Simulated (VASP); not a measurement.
# SnF4 (I4mm) in VASP: a series of runs

SnF4 is run at these levels: r2SCAN; tasks: single point.

Program: VASP 6.6.1. These are calculated values, not measurements. Logs are shortened: lines on timing, memory, paths and dates and some standing lists are left out, and cuts for length are marked.

## 1. The cell of the first run

The structure is tetragonal, space group I4mm (No. 107). The conventional cell has a = 4.050 Å, b = 4.050 Å, c = 7.930 Å, α = 90.00°, β = 90.00°, γ = 90.00°. Within 1.9 Å of Sn (site symmetry 4mm) lie 1 F at 1.44 Å. Within 1.9 Å of F (site symmetry 4mm) lie 1 Sn at 1.44 Å. F (site symmetry 4mm) has 1 Sn at 2.32 Å and 12 F at 2.76 to 2.91 Å within 3.1 Å. F (site symmetry 2mm) has 2 Sn at 2.07 Å and 12 F at 2.76 to 2.91 Å within 3.0 Å.

## 2. Single point, r2SCAN

Contents of POSCAR:

```
SnF4
1.0
   -2.0250000000      2.0250000000      3.9650000000
    2.0250000000     -2.0250000000      3.9650000000
    2.0250000000      2.0250000000     -3.9650000000
Sn F
1 4
Direct
    0.0551702396      0.0551702396      0.0000000000
    0.2370000000      0.2370000000      0.0000000000
    0.7630000000      0.7630000000      0.0000000000
    0.5000000000      0.0000000000      0.5000000000
    0.0000000000      0.5000000000      0.5000000000
```

Contents of INCAR.step1:

```
SYSTEM = SnF4
PREC = Accurate ; ENCUT = 520
ISMEAR = 0 ; SIGMA = 0.05
LREAL = .False. ; LASPH = .True.
NELM = 80 ; NBANDS = 29
GGA = PE ; ALGO = Normal
EDIFF = 1E-4 ; LWAVE = .True.
LCHARG = .False.
```

Contents of INCAR.step2:

```
SYSTEM = SnF4
PREC = Accurate ; ENCUT = 520
EDIFF = 1E-7 ; ISMEAR = 0
SIGMA = 0.05 ; LREAL = .False.
LASPH = .True. ; NELM = 80
ALGO = Normal ; ISIF = 2
LWAVE = .False. ; LCHARG = .False.
METAGGA = R2SCAN ; LMIXTAU = .True.
NBANDS = 29 ; ISTART = 1
```

Contents of KPOINTS:

```
regular mesh
0
Gamma
  8 8 8
  0 0 0
```

Potentials or basis: VASP PAW PBE potentials, release 64 (Sn_d, F).

Run with:

```sh
> cat potpaw_PBE.64/Sn_d/POTCAR potpaw_PBE.64/F/POTCAR > POTCAR
> cp INCAR.step1 INCAR
> mpirun -np 1 vasp_std > vasp.out
> cp INCAR.step2 INCAR
> mpirun -np 1 vasp_std > vasp.out
```

OUTCAR:

```text
SYSTEM = SnF4
   PREC = Accurate
   ENCUT = 520
   EDIFF = 1E-7
   ISMEAR = 0
   LREAL = .False.
   LASPH = .True.
   NELM = 80
   ISIF = 2
   METAGGA = R2SCAN
   ISTART = 1

 ion  position               nearest neighbor table
   1  0.055  0.055  0.000-   2 1.44   4 2.07   5 2.07   5 2.07   4 2.07   3 2.32
   2  0.237  0.237  0.000-   1 1.44
   3  0.763  0.763  0.000-   1 2.32
   4  0.500  0.000  0.500-   1 2.07   1 2.07
   5  0.000  0.500  0.500-   1 2.07   1 2.07

  LATTYP: Found a body centered tetragonal cell.
 ALAT       =     4.0500000000
 C/A-ratio  =     1.9580246914

  Lattice vectors:

 A1 = (  -2.0250000000,   2.0250000000,   3.9650000000)
 A2 = (   2.0250000000,  -2.0250000000,   3.9650000000)
 A3 = (   2.0250000000,   2.0250000000,  -3.9650000000)

Analysis of symmetry for initial positions (statically):
=====================================================================
 Subroutine PRICEL returns:
 Original cell was already a primitive cell.

 Routine SETGRP: Setting up the symmetry group for a
 body centered tetragonal supercell.

 Subroutine GETGRP returns: Found  8 space group operations
 (whereof  8 operations were pure point group operations)
 out of a pool of 16 trial point group operations.

The static configuration has the point symmetry C_4v.

Analysis of symmetry for dynamics (positions and initial velocities):
=====================================================================
 Subroutine PRICEL returns:
 Original cell was already a primitive cell.

 Routine SETGRP: Setting up the symmetry group for a
 body centered tetragonal supercell.

 Subroutine GETGRP returns: Found  8 space group operations
 (whereof  8 operations were pure point group operations)
 out of a pool of 16 trial point group operations.

The dynamic configuration has the point symmetry C_4v.

 Subroutine INISYM returns: Found  8 space group operations
 (whereof  8 operations are pure point group operations),
 and found     1 'primitive' translations

----------------------------------------------------------------------------------------

                                     Primitive cell

  volume of cell :      65.0359
[... 85 lines left out ...]
 SYSTEM =  SnF4
   PREC   = accura    normal or accurate (medium, high low for compatibility)
   ISTART =      1    job   : 0-new  1-cont  2-samecut
   ICHARG =      0    charge: 1-file 2-atom 10-const
   ISPIN  =      1    spin polarized calculation?
   LNONCOLLINEAR =      F non collinear calculations
   LSORBIT =      F    spin-orbit coupling
   LASPH  =      T    aspherical Exc in radial PAW
   ENCUT  =  520.0 eV  38.22 Ry    6.18 a.u.   9.09  9.09  9.09*2*pi/ulx,y,z
   NELM   =     80;   NELMIN=  2; NELMDL=  0     # of ELM steps
   EDIFF  = 0.1E-06   stopping-criterion for ELM
   LREAL  =      F    real-space projection
   EDIFFG = 0.1E-05   stopping-criterion for IOM
   NSW    =      0    number of steps for IOM
   IBRION =     -1    ionic relax: 0-MD 1-quasi-New 2-CG
   NFREE  =      0    steps in history (QN), initial steepest desc. (CG)
   ISIF   =      2    stress and relaxation
   ISYM   =      2    0-nonsym 1-usesym 2-fastsym
   POTIM  = 0.5000    time-step for ionic-motion
   TEBEG  =    0.0;   TEEND  =   0.0 temperature during run
   PSTRESS=    0.0 pullay stress
   NELECT =      42.0000    total number of electrons
   NUPDOWN=      -1.0000    fix difference up-down
   EMIN   =  10.00;   EMAX   =-10.00  energy-range for DOS
   EFERMI =   0.00;   METHOD = LEGACY
   ISMEAR =     0;   SIGMA  =   0.05  broadening in eV -4-tet -1-fermi 0-gaus
   EFERMI_NEDOS =   21; number of points for ismear=-14 and -15
   IALGO  =     38    algorithm
   IMIX   =      4    mixing-type and parameters
     AMIX     =   0.40;   BMIX     =  1.00
     AMIX_MAG =   1.60;   BMIX_MAG =  1.00
  volume/ion in A,a.u.               =      13.01        87.78
  Fermi-wavevector in a.u.,A,eV,Ry     =   1.415056  2.674067 27.244067  2.002382
  Thomas-Fermi vector in A             =   2.536534
   LORBIT       =      0    0 simple, 1 ext, 2 COOP (PROOUT), +10 PAW based schemes
   METAGGA = R2SCAN    functional components
   LHFCALC =     F    Hartree Fock is set to
   AEXX    =    0.0000 exact exchange contribution
   IVDW    =     0    specifies the selected vdW correction
   LEPSILON=     F    determine dielectric tensor
   LRPA    =     F    only Hartree local field effects (RPA)
 non-spin polarized calculation
 Gauss-broadening in eV      SIGMA  =   0.05
  energy-cutoff  :      520.00
  volume of cell :       65.04
 maximum number of plane-waves:      1784
   NGX = 19   NGY = 19   NGZ = 19

 number of electron      42.0000026 magnetization

 Free energy of the ion-electron system (eV)
  ---------------------------------------------------
  ext. energy  EPLUGINS =         0.00000000
  ---------------------------------------------------
  free energy    TOTEN  =       -43.69772374 eV

  energy without entropy =      -43.69772374  energy(sigma->0) =      -43.69772374

 E-fermi :   0.5889     XC(G=0): -10.3130

 val. band max:        0.3519100672   @ k =   0.5000   0.5000   0.0000
 cond. band min:       3.4398851019   @ k =   0.0000   0.0000   0.0000
 fundamental gap:      3.0879750347
 Fermi energy:         0.5889175317

 k-point     1 :       0.0000    0.0000    0.0000
  band No.  band energies     occupation
      1     -28.3611      2.00000
      2     -23.4642      2.00000
      3     -23.4344      2.00000
      4     -20.4240      2.00000
      5     -20.4239      2.00000
      6     -20.1101      2.00000
[... 757 lines left out ...]
     28      16.4868      0.00000
     29      17.2494      0.00000

 [... further k-points ...]
[... 5 lines left out ...]
  --------------------------------------------------------------------------------------
  -------------------------------------------------------------------------------------
  Total       -1.4409456     -1.4409456     39.8651860      0.0000000      0.0000000      0.0000000
  in kB      -35.4980864    -35.4980864    982.0896604      0.0000000      0.0000000      0.0000000
  external PRESSURE =     303.6978292 kB  Pullay stress =       0.0000000 kB

 VOLUME and BASIS-vectors are now :
 -----------------------------------------------------------------------------
  energy-cutoff  :      520.00
  volume of cell :       65.04
      direct lattice vectors                 reciprocal lattice vectors
    -2.025000000  2.025000000  3.965000000     0.000000000  0.246913580  0.126103405
     2.025000000 -2.025000000  3.965000000     0.246913580  0.000000000  0.126103405
     2.025000000  2.025000000 -3.965000000     0.246913580  0.246913580  0.000000000

 POSITION                                       TOTAL-FORCE (eV/Angst)
 -----------------------------------------------------------------------------------
      0.00000      0.00000      0.43750         0.000000      0.000000    -35.372697
      0.00000      0.00000      1.87941         0.000000      0.000000     32.420750
      0.00000      0.00000      6.05059        -0.000000     -0.000000      2.346304
      0.00000      2.02500      0.00000        -0.000000     -0.000000      0.302821
      2.02500      0.00000      0.00000        -0.000000     -0.000000      0.302821
 -----------------------------------------------------------------------------------
    total drift:                               -0.000002     -0.000002     -0.000163

  FREE ENERGIE OF THE ION-ELECTRON SYSTEM (eV)
  ---------------------------------------------------
  free  energy   TOTEN  =       -43.6977237403 eV

  energy  without entropy=      -43.6977237403  energy(sigma->0) =      -43.69772374
```

OUTCAR.step1:

```text
SYSTEM = SnF4
   PREC = Accurate
   ENCUT = 520
   ISMEAR = 0
   LREAL = .False.
   LASPH = .True.
   NELM = 80
[... 1000 lines left out ...]
      0.00000      0.00000      6.05059        -0.000000     -0.000000      2.163741
      0.00000      2.02500      0.00000         0.000000     -0.000000      0.137687
      2.02500      0.00000      0.00000        -0.000000     -0.000000      0.137687
 -----------------------------------------------------------------------------------
    total drift:                               -0.000003     -0.000003      0.011676

  FREE ENERGIE OF THE ION-ELECTRON SYSTEM (eV)
  ---------------------------------------------------
  free  energy   TOTEN  =       -16.4449480255 eV

  energy  without entropy=      -16.4449480255  energy(sigma->0) =      -16.44494803
```

OSZICAR.step1:

```text
N       E                     dE             d eps       ncg     rms          rms(c)
DAV:   1     0.505295059852E+03    0.50530E+03   -0.21744E+04  3695   0.197E+03
DAV:   2     0.354892829933E+02   -0.46981E+03   -0.44516E+03  3909   0.568E+02
DAV:   3    -0.187473994978E+02   -0.54237E+02   -0.53864E+02  3825   0.169E+02
DAV:   4    -0.204020528269E+02   -0.16547E+01   -0.16528E+01  4044   0.326E+01
DAV:   5    -0.204369029690E+02   -0.34850E-01   -0.34849E-01  3899   0.476E+00    0.144E+01
DAV:   6    -0.166331240639E+02    0.38038E+01   -0.10457E+01  4869   0.479E+01    0.680E+00
DAV:   7    -0.165208253387E+02    0.11230E+00   -0.12233E+00  4220   0.881E+00    0.301E+00
DAV:   8    -0.164537903920E+02    0.67035E-01   -0.12382E-01  4345   0.359E+00    0.116E+00
DAV:   9    -0.164443506923E+02    0.94397E-02   -0.27266E-02  4830   0.222E+00    0.236E-01
DAV:  10    -0.164446675062E+02   -0.31681E-03   -0.52286E-03  4816   0.816E-01    0.144E-01
DAV:  11    -0.164449417285E+02   -0.27422E-03   -0.91476E-04  3729   0.205E-01    0.705E-02
DAV:  12    -0.164449480255E+02   -0.62970E-05   -0.80375E-05  2347   0.128E-01
   1 F= -.16444948E+02 E0= -.16444948E+02  d E =-.477298E-12
```

Run time: 3.5 min. Hardware: 1 thread of Intel Xeon 6975P-C (Granite Rapids), shared host; peak memory 0.27 GiB.

Results:

| Property | Result |
| --- | --- |
| Free energy | -43.6977 eV |
| Pressure | 30.4 GPa |
| Largest force | 35.373 eV/Å |
| Band gap on the k mesh | 3.09 eV (least direct gap 3.21 eV) |

Forces in eV/Å, atoms in the order of the input:
```
Sn    0.000   0.000 -35.373
F     0.000   0.000  32.421
F     0.000   0.000   2.346
F     0.000   0.000   0.303
F     0.000   0.000   0.303
```

Levels at points of the mesh, in eV from the valence-band top:
```
           k point  band 17  band 18  band 19  band 20  band 21  band 22  band 23  band 24  band 25  band 26
(0.00, 0.00, 0.00)    -2.70    -2.70    -1.28    -0.13    -0.13     3.09    10.68    12.75    12.75    14.48
(0.50, 0.00, 0.00)    -2.80    -2.64    -0.90    -0.20    -0.15     5.68     9.54    12.08    12.42    14.07
(0.50, 0.50, 0.00)    -2.84    -2.09    -0.71    -0.19     0.00     7.40     9.17     9.64    12.05    13.95
(0.50, 0.50, 0.50)    -2.70    -2.61    -1.81    -0.04    -0.04     4.23    10.19    12.77    12.97    12.97
```

Caveat: the cell differs from its parent crystal (all Sn atoms moved +0.438 Å, as atom 1 towards its neighbour atom 2 (F) at 1.879 Å); the stress differs along the axes, from -4 to 98 GPa; the PAW data sets were made with another functional, which shifts forces and pressure a little; spin-orbit coupling is left out, which moves the levels of the heavy elements.

## 3. Single point, r2SCAN

POSCAR: that of step 2 with these lines changed.

```diff
@@ -8,3 +8,3 @@
 Direct
-    0.0551702396      0.0551702396      0.0000000000
+    0.0394073140      0.0394073140      0.0000000000
     0.2370000000      0.2370000000      0.0000000000
```

Contents of INCAR.step1:

```
PREC = Accurate
ENCUT = 520
ISMEAR = 0
SIGMA = 0.05
LREAL = False
LASPH = True
NELM = 80
NBANDS = 29
GGA = PE
ALGO = Normal
EDIFF = 1E-4
LWAVE = True
LCHARG = False
```

Contents of INCAR.step2:

```
PREC = Accurate
ENCUT = 520
EDIFF = 1E-6
ISMEAR = 0
SIGMA = 0.05
LREAL = False
LASPH = True
NELM = 80
ALGO = Normal
ISIF = 2
LWAVE = False
LCHARG = False
METAGGA = R2SCAN
LMIXTAU = True
NBANDS = 29
ISTART = 1
```

Contents of KPOINTS:

```
Automatic mesh
0
Gamma
  8 8 8
```

Potentials or basis: VASP PAW PBE potentials, release 64 (Sn_d, F).

Run with:

```sh
> cat potpaw_PBE.64/Sn_d/POTCAR potpaw_PBE.64/F/POTCAR > POTCAR
> cp INCAR.step1 INCAR
> mpirun -np 1 vasp_std > vasp.out
> cp INCAR.step2 INCAR
> mpirun -np 1 vasp_std > vasp.out
```

It took 3.1 min on 1 thread of Intel Xeon 6975P-C (Granite Rapids), shared host; peak memory 0.27 GiB.

The run converged. Its results:

| Quantity | Value |
| --- | --- |
| Free energy | -47.1715 eV |
| Pressure | 17.8 GPa |
| Largest force | 21.026 eV/Å |
| Band gap on the k mesh | 3.50 eV (least direct gap 3.62 eV) |

Forces in eV/Å, atoms in the order of the input:
```
Sn    0.000   0.000 -21.026
F     0.000   0.000  18.208
F     0.000   0.000   2.504
F     0.000   0.000   0.157
F     0.000   0.000   0.157
```

Stress tensor (GPa, compression positive):
```
-0.61  0.00  0.00
 0.00 -0.61  0.00
 0.00  0.00 54.58
```

Levels at points of the mesh, in eV from the valence-band top:
| k point | band 19 | band 20 | band 21 | band 22 | band 23 | band 24 |
| --- | --- | --- | --- | --- | --- | --- |
| (0.00, 0.00, 0.00) | -1.38 | -0.12 | -0.12 | 3.50 | 11.32 | 13.20 |
| (0.50, 0.00, 0.00) | -1.02 | -0.20 | -0.17 | 6.17 | 9.84 | 12.40 |
| (0.50, 0.50, 0.00) | -0.82 | -0.13 | 0.00 | 7.96 | 9.37 | 9.91 |
| (0.50, 0.50, 0.50) | -1.98 | -0.03 | -0.03 | 4.69 | 10.62 | 12.95 |

Caveat: the cell differs from its parent crystal (all Sn atoms moved +0.312 Å, as atom 1 towards its neighbour atom 2 (F) at 1.879 Å); the stress differs along the axes, from -1 to 55 GPa; the PAW data sets were made with another functional, which shifts forces and pressure a little; spin-orbit coupling is left out, which moves the levels of the heavy elements.
